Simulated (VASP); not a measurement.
# CdBrCl in VASP: single point with HSE06

Aim: the single point of CdBrCl with HSE06.

All numbers are computed with VASP 6.6.1; they aren't measurements. Logs are shortened: lines on timing, memory, paths and dates and some standing lists are left out, and cuts for length are marked.

## Step 1: The cell of the first run

The cell holds a slab with vacuum, 3 atoms: a = 3.987 Å, b = 3.987 Å, c = 29.761 Å, α = 90.00°, β = 90.00°, γ = 60.00°.

## Step 2: Single point, HSE06

Input file POSCAR:

```
CdBrCl
1.0
    3.9870511237      0.0000000000      0.0000000000
    1.9935255618      3.4528875593      0.0000000000
    0.0000000000      0.0000000000     29.7607866436
Cd Br Cl
1 1 1
Direct
    0.6666666667      0.6666666667      0.3232767072
    0.3333333333      0.3333333333      0.2695929230
    0.0000000000      0.0000000000      0.3703945587
```

Input file INCAR.step1:

```
SYSTEM = CdBrCl
ALGO = Normal
DIPOL = 0.5 0.5 0.321
EDIFF = 1E-5
ENCUT = 520
GGA = PE
IDIPOL = 3
ISIF = 2
ISMEAR = 0
LASPH = .True.
LCHARG = .False.
LDIPOL = .True.
LREAL = .False.
LUSENCCL = .False.
LWAVE = .True.
NBANDS = 20
NELM = 80
PREC = Accurate
SIGMA = 0.01
```

Input file INCAR.step2:

```
SYSTEM = CdBrCl
ALGO = Normal
DIPOL = 0.5 0.5 0.321
EDIFF = 1E-6
ENCUT = 520
GGA = PE
HFSCREEN = 0.2079
IDIPOL = 3
ISIF = 2
ISMEAR = 0
ISTART = 1
LASPH = .True.
LCHARG = .False.
LDIPOL = .True.
LHFCALC = .True.
LREAL = .False.
LUSENCCL = .False.
LWAVE = .False.
NBANDS = 20
NELM = 80
PREC = Accurate
PRECFOCK = Normal
SIGMA = 0.01
```

Input file KPOINTS:

```
k-points
0
Gamma
  5 5 1
  0 0 0
```

Potentials or basis: VASP PAW PBE potentials, release 64 (Cd, Br, Cl).

On the command line:

```bash
$ cat potpaw_PBE.64/Cd/POTCAR potpaw_PBE.64/Br/POTCAR potpaw_PBE.64/Cl/POTCAR > POTCAR
$ cp INCAR.step1 INCAR
$ mpirun -np 1 vasp_std > vasp.out
$ cp INCAR.step2 INCAR
$ mpirun -np 1 vasp_std > vasp.out
```

OUTCAR:

```text
SYSTEM = CdBrCl
   EDIFF = 1E-6
   ENCUT = 520
   GGA = PE
   HFSCREEN = 0.2079
   ISIF = 2
   ISMEAR = 0
   ISTART = 1
   LASPH = .True.
   LHFCALC = .True.
   LREAL = .False.
   NELM = 80
   PREC = Accurate
   PRECFOCK = Normal

 ion  position               nearest neighbor table
   1  0.667  0.667  0.323-   3 2.70   3 2.70   3 2.70   2 2.80   2 2.80   2 2.80
   2  0.333  0.333  0.270-   1 2.80   1 2.80   1 2.80
   3  0.000  0.000  0.370-   1 2.70   1 2.70   1 2.70

  LATTYP: Found a hexagonal cell.
 ALAT       =     3.9870511237
 C/A-ratio  =     7.4643604309

  Lattice vectors:

 A1 = (  -1.9935255618,  -3.4528875593,   0.0000000000)
 A2 = (   3.9870511237,   0.0000000000,   0.0000000000)
 A3 = (   0.0000000000,   0.0000000000,  29.7607866436)

Analysis of symmetry for initial positions (statically):
=====================================================================
 Subroutine PRICEL returns:
 Original cell was already a primitive cell.

 Routine SETGRP: Setting up the symmetry group for a
 hexagonal supercell.

 Subroutine GETGRP returns: Found  6 space group operations
 (whereof  6 operations were pure point group operations)
 out of a pool of 24 trial point group operations.

The static configuration has the point symmetry C_3v.

Analysis of symmetry for dynamics (positions and initial velocities):
=====================================================================
 Subroutine PRICEL returns:
 Original cell was already a primitive cell.

 Routine SETGRP: Setting up the symmetry group for a
 hexagonal supercell.

 Subroutine GETGRP returns: Found  6 space group operations
 (whereof  6 operations were pure point group operations)
 out of a pool of 24 trial point group operations.

The dynamic configuration has the point symmetry C_3v.

 Subroutine INISYM returns: Found  6 space group operations
 (whereof  6 operations are pure point group operations),
 and found     1 'primitive' translations

----------------------------------------------------------------------------------------

                                     Primitive cell

  volume of cell :     409.7120

  direct lattice vectors                    reciprocal lattice vectors
     3.987051124  0.000000000  0.000000000     0.250811933 -0.144806337  0.000000000
     1.993525562  3.452887559  0.000000000     0.000000000  0.289612674  0.000000000
     0.000000000  0.000000000 29.760786644     0.000000000  0.000000000  0.033601262

  length of vectors
     3.987051124  3.987051124 29.760786644     0.289612674  0.289612674  0.033601262

  position of ions in fractional coordinates (direct lattice)
     0.666666667  0.666666667  0.323276707
     0.333333333  0.333333333  0.269592923
     0.000000000  0.000000000  0.370394559

  ion indices of the primitive-cell ions
   primitive index   ion index
                 1           1
                 2           2
                 3           3

----------------------------------------------------------------------------------------

 KPOINTS: k-points

Automatic generation of k-mesh.
 Grid dimensions read from file:
 generate k-points for:    5    5    1

 Generating k-lattice:

  Cartesian coordinates                     Fractional coordinates (reciprocal lattice)
     0.050162387 -0.028961267  0.000000000     0.200000000  0.000000000  0.000000000
     0.000000000  0.057922535  0.000000000     0.000000000  0.200000000  0.000000000
     0.000000000  0.000000000  0.033601262     0.000000000  0.000000000  1.000000000

  Length of vectors
     0.057922535  0.057922535  0.033601262

  Shift w.r.t. Gamma in fractional coordinates (k-lattice)
     0.000000000  0.000000000  0.000000000

 Subroutine IBZKPT returns following result:
 ===========================================

 Found      5 irreducible k-points:

 Following reciprocal coordinates:
            Coordinates               Weight
  0.000000  0.000000  0.000000      1.000000
  0.200000  0.000000  0.000000      6.000000
  0.400000  0.000000  0.000000      6.000000
  0.400000  0.200000  0.000000      6.000000
 -0.400000  0.200000  0.000000      6.000000
   k-points           NKPTS =      5   k-points in BZ     NKDIM =     25   number of bands    NBANDS=     20
   number of dos      NEDOS =    301   number of ions     NIONS =      3
   total plane-waves  NPLWV = 201600
   dimension x,y,z NGX =    30 NGY =   30 NGZ =  224
   dimension x,y,z NGXF=    60 NGYF=   60 NGZF=  448
   ions per type =               1   1   1
   NGX,Y,Z   is equivalent  to a cutoff of  12.51, 12.51, 12.51 a.u.
   NGXF,Y,Z  is equivalent  to a cutoff of  25.02, 25.02, 25.03 a.u.
 SYSTEM =  CdBrCl
   PREC   = accura    normal or accurate (medium, high low for compatibility)
   ISTART =      1    job   : 0-new  1-cont  2-samecut
   ICHARG =      0    charge: 1-file 2-atom 10-const
   ISPIN  =      1    spin polarized calculation?
   LNONCOLLINEAR =      F non collinear calculations
   LSORBIT =      F    spin-orbit coupling
   LASPH  =      T    aspherical Exc in radial PAW
   ENCUT  =  520.0 eV  38.22 Ry    6.18 a.u.   7.41  7.41 55.34*2*pi/ulx,y,z
   NELM   =     80;   NELMIN=  2; NELMDL=  0     # of ELM steps
   EDIFF  = 0.1E-05   stopping-criterion for ELM
   LREAL  =      F    real-space projection
   EDIFFG = 0.1E-04   stopping-criterion for IOM
   NSW    =      0    number of steps for IOM
   IBRION =     -1    ionic relax: 0-MD 1-quasi-New 2-CG
   NFREE  =      0    steps in history (QN), initial steepest desc. (CG)
   ISIF   =      2    stress and relaxation
   ISYM   =      3    0-nonsym 1-usesym 2-fastsym
   POTIM  = 0.5000    time-step for ionic-motion
   TEBEG  =    0.0;   TEEND  =   0.0 temperature during run
   PSTRESS=    0.0 pullay stress
   NELECT =      26.0000    total number of electrons
   NUPDOWN=      -1.0000    fix difference up-down
   EMIN   =  10.00;   EMAX   =-10.00  energy-range for DOS
   EFERMI =   0.00;   METHOD = LEGACY
   ISMEAR =     0;   SIGMA  =   0.01  broadening in eV -4-tet -1-fermi 0-gaus
   EFERMI_NEDOS =   21; number of points for ismear=-14 and -15
   IALGO  =     38    algorithm
   IMIX   =      1    mixing-type and parameters
     AMIX     =   0.40;   BMIX     =  1.00
     AMIX_MAG =   1.60;   BMIX_MAG =  1.00
  volume/ion in A,a.u.               =     136.57       921.62
  Fermi-wavevector in a.u.,A,eV,Ry     =   0.652990  1.233972  5.801465  0.426396
  Thomas-Fermi vector in A             =   1.723087
   LORBIT       =      0    0 simple, 1 ext, 2 COOP (PROOUT), +10 PAW based schemes
   GGA     = PE    functional components
   LHFCALC =     T    Hartree Fock is set to
   PRECFOCK=normal    Normal, Fast or Accurate (Low or Medium for compatibility)
   ENCUT4O =  -1.0   cutoff for four orbital integrals eV
   NKREDX  =     1    reduce k-point grid by
   NKREDY  =     1    reduce k-point grid by
   NKREDZ  =     1    reduce k-point grid by
   AEXX    =    0.2500 exact exchange contribution
   HFSCREEN=    0.2079 screening length (either q_TF or 0.3 A-1)
   HFSCREENC=   0.2079 screening length for correlation (either q_TF or 0.3 A-1)
   ENCUTFOCK=  -1.0 apply spherical cutoff to Coloumb kernel
   IVDW    =     0    specifies the selected vdW correction
   LEPSILON=     F    determine dielectric tensor
   LRPA    =     F    only Hartree local field effects (RPA)
 non-spin polarized calculation
 Gauss-broadening in eV      SIGMA  =   0.01
  energy-cutoff  :      520.00
  volume of cell :      409.71
 maximum number of plane-waves:     11073
 NGX is ok and might be reduce to    30
  NGX = 24; NGY = 24; NGZ =180

 number of electron      25.9999997 magnetization

 dipolmoment           0.000000      0.000000      0.012839 electrons x Angstroem

 Free energy of the ion-electron system (eV)
  ---------------------------------------------------
  ext. energy  EPLUGINS =         0.00000000
  ---------------------------------------------------
  free energy    TOTEN  =        -9.12013371 eV

  energy without entropy =       -9.12013371  energy(sigma->0) =       -9.12013371

 E-fermi :  -6.7120     XC(G=0):  -1.7136

 val. band max:       -6.8103678991   @ k =   0.0000   0.0000   0.0000
 cond. band min:      -2.2936778134   @ k =   0.0000   0.0000   0.0000
 fundamental gap:      4.5166900856
 Fermi energy:        -6.7120127534

 k-point     1 :       0.0000    0.0000    0.0000
  band No.  band energies     occupation
      1     -21.8260      2.00000
      2     -21.0777      2.00000
      3     -14.7385      2.00000
      4     -14.7385      2.00000
      5     -14.5404      2.00000
      6     -14.3985      2.00000
      7     -14.3985      2.00000
      8      -9.8840      2.00000
      9      -7.8475      2.00000
     10      -7.8475      2.00000
     11      -7.6948      2.00000
     12      -6.8104      2.00000
     13      -6.8104      2.00000
     14      -2.2937      0.00000
     15      -0.0737      0.00000
     16       1.2781      0.00000
     17       1.3074      0.00000
     18       1.6027      0.00000
     19       1.9158      0.00000
     20       2.4158      0.00000

 k-point     2 :       0.2000    0.0000    0.0000
  band No.  band energies     occupation
      1     -21.7181      2.00000
      2     -21.0272      2.00000
      3     -14.6949      2.00000
      4     -14.6379      2.00000
      5     -14.4820      2.00000
      6     -14.4192      2.00000
      7     -14.3896      2.00000
      8      -9.9726      2.00000
      9      -8.5701      2.00000
     10      -8.0936      2.00000
     11      -7.7027      2.00000
     12      -7.5040      2.00000
     13      -6.9195      2.00000
     14      -1.4819      0.00000
     15       0.7972      0.00000
     16       1.5292      0.00000
     17       1.7861      0.00000
     18       2.0008      0.00000
     19       2.3724      0.00000
     20       2.4412      0.00000

 k-point     3 :       0.4000    0.0000    0.0000
  band No.  band energies     occupation
      1     -21.5579      2.00000
      2     -20.9136      2.00000
      3     -14.6645      2.00000
      4     -14.5557      2.00000
      5     -14.4083      2.00000
      6     -14.3253      2.00000
      7     -14.3174      2.00000
      8     -10.3701      2.00000
      9      -9.5332      2.00000
     10      -8.5036      2.00000
     11      -8.3363      2.00000
     12      -7.3051      2.00000
     13      -7.0475      2.00000
     14      -1.4180      0.00000
     15       0.8096      0.00000
     16       2.6636      0.00000
     17       2.9377      0.00000
     18       3.4100      0.00000
     19       3.4857      0.00000
     20       3.6857      0.00000

 k-point     4 :       0.4000    0.2000    0.0000
  band No.  band energies     occupation
      1     -21.5877      2.00000
      2     -20.9385      2.00000
      3     -14.6420      2.00000
      4     -14.5083      2.00000
      5     -14.4413      2.00000
      6     -14.4099      2.00000
      7     -14.3470      2.00000
      8     -10.2128      2.00000
      9      -9.0915      2.00000
     10      -8.8293      2.00000
     11      -8.0697      2.00000
     12      -7.4309      2.00000
     13      -7.2169      2.00000
     14      -1.0401      0.00000
     15       1.6215      0.00000
     16       1.8247      0.00000
     17       2.8203      0.00000
     18       2.8658      0.00000
     19       3.0672      0.00000
     20       3.2405      0.00000

 k-point     5 :      -0.4000    0.2000    0.0000
  band No.  band energies     occupation
      1     -21.5176      2.00000
      2     -20.8659      2.00000
      3     -14.5908      2.00000
      4     -14.4986      2.00000
      5     -14.4037      2.00000
      6     -14.3484      2.00000
      7     -14.3232      2.00000
      8     -10.3917      2.00000
      9      -9.4664      2.00000
     10      -9.0125      2.00000
     11      -8.4983      2.00000
     12      -7.4463      2.00000
     13      -7.2378      2.00000
     14      -1.0767      0.00000
     15       1.7323      0.00000
     16       2.6224      0.00000
     17       3.3336      0.00000
     18       3.5793      0.00000
     19       3.9213      0.00000
     20       4.3265      0.00000

------------------------ aborting loop because EDIFF is reached ----------------------------------------

 vacuum level on the upper side and lower side of the slab       (xc-potential included)         0.081        -0.083

  FORCE on cell =-STRESS in cart. coord.  units (eV):
  Direction    XX          YY          ZZ          XY          YZ          ZX
  --------------------------------------------------------------------------------------
  -------------------------------------------------------------------------------------
  Total       -0.4886583     -0.4886583     -0.4859695      0.0000000     -0.0000000      0.0000000
  in kB       -1.9108969     -1.9108969     -1.9003822      0.0000000     -0.0000000      0.0000000
  external PRESSURE =      -1.9073920 kB  Pullay stress =       0.0000000 kB

 VOLUME and BASIS-vectors are now :
 -----------------------------------------------------------------------------
  energy-cutoff  :      520.00
  volume of cell :      409.71
      direct lattice vectors                 reciprocal lattice vectors
     3.987051124  0.000000000  0.000000000     0.250811933 -0.144806337  0.000000000
     1.993525562  3.452887559  0.000000000     0.000000000  0.289612674  0.000000000
     0.000000000  0.000000000 29.760786644     0.000000000  0.000000000  0.033601262

 POSITION                                       TOTAL-FORCE (eV/Angst)
 -----------------------------------------------------------------------------------
      3.98705      2.30193      9.62097         0.000000      0.000000     -0.010339
      1.99353      1.15096      8.02330         0.000000     -0.000000      0.154505
      0.00000      0.00000     11.02323        -0.000000      0.000000     -0.144166
 -----------------------------------------------------------------------------------
    total drift:                                0.000000      0.000002     -0.000451

  FREE ENERGIE OF THE ION-ELECTRON SYSTEM (eV)
  ---------------------------------------------------
  free  energy   TOTEN  =        -9.1201337068 eV

  energy  without entropy=       -9.1201337068  energy(sigma->0) =       -9.12013371

 vacuum level on the upper side and lower side of the slab         1.510         1.342
```

Wall time 4.3 min (1 × NVIDIA H100 80GB with 1 thread of AMD EPYC 7R13 (Zen 3), shared host); peak memory 1.4 GiB.

Results:

| Property | Result |
| --- | --- |
| Free energy | -9.1201 eV |
| Largest force | 0.155 eV/Å |
| Band gap on the k mesh | 4.52 eV |

Forces on the atoms (eV/Å):
```
Cd   0.000  0.000 -0.010
Br   0.000  0.000  0.155
Cl   0.000  0.000 -0.144
```

Caveat: the PAW data sets were made with another functional, which shifts forces and pressure a little.
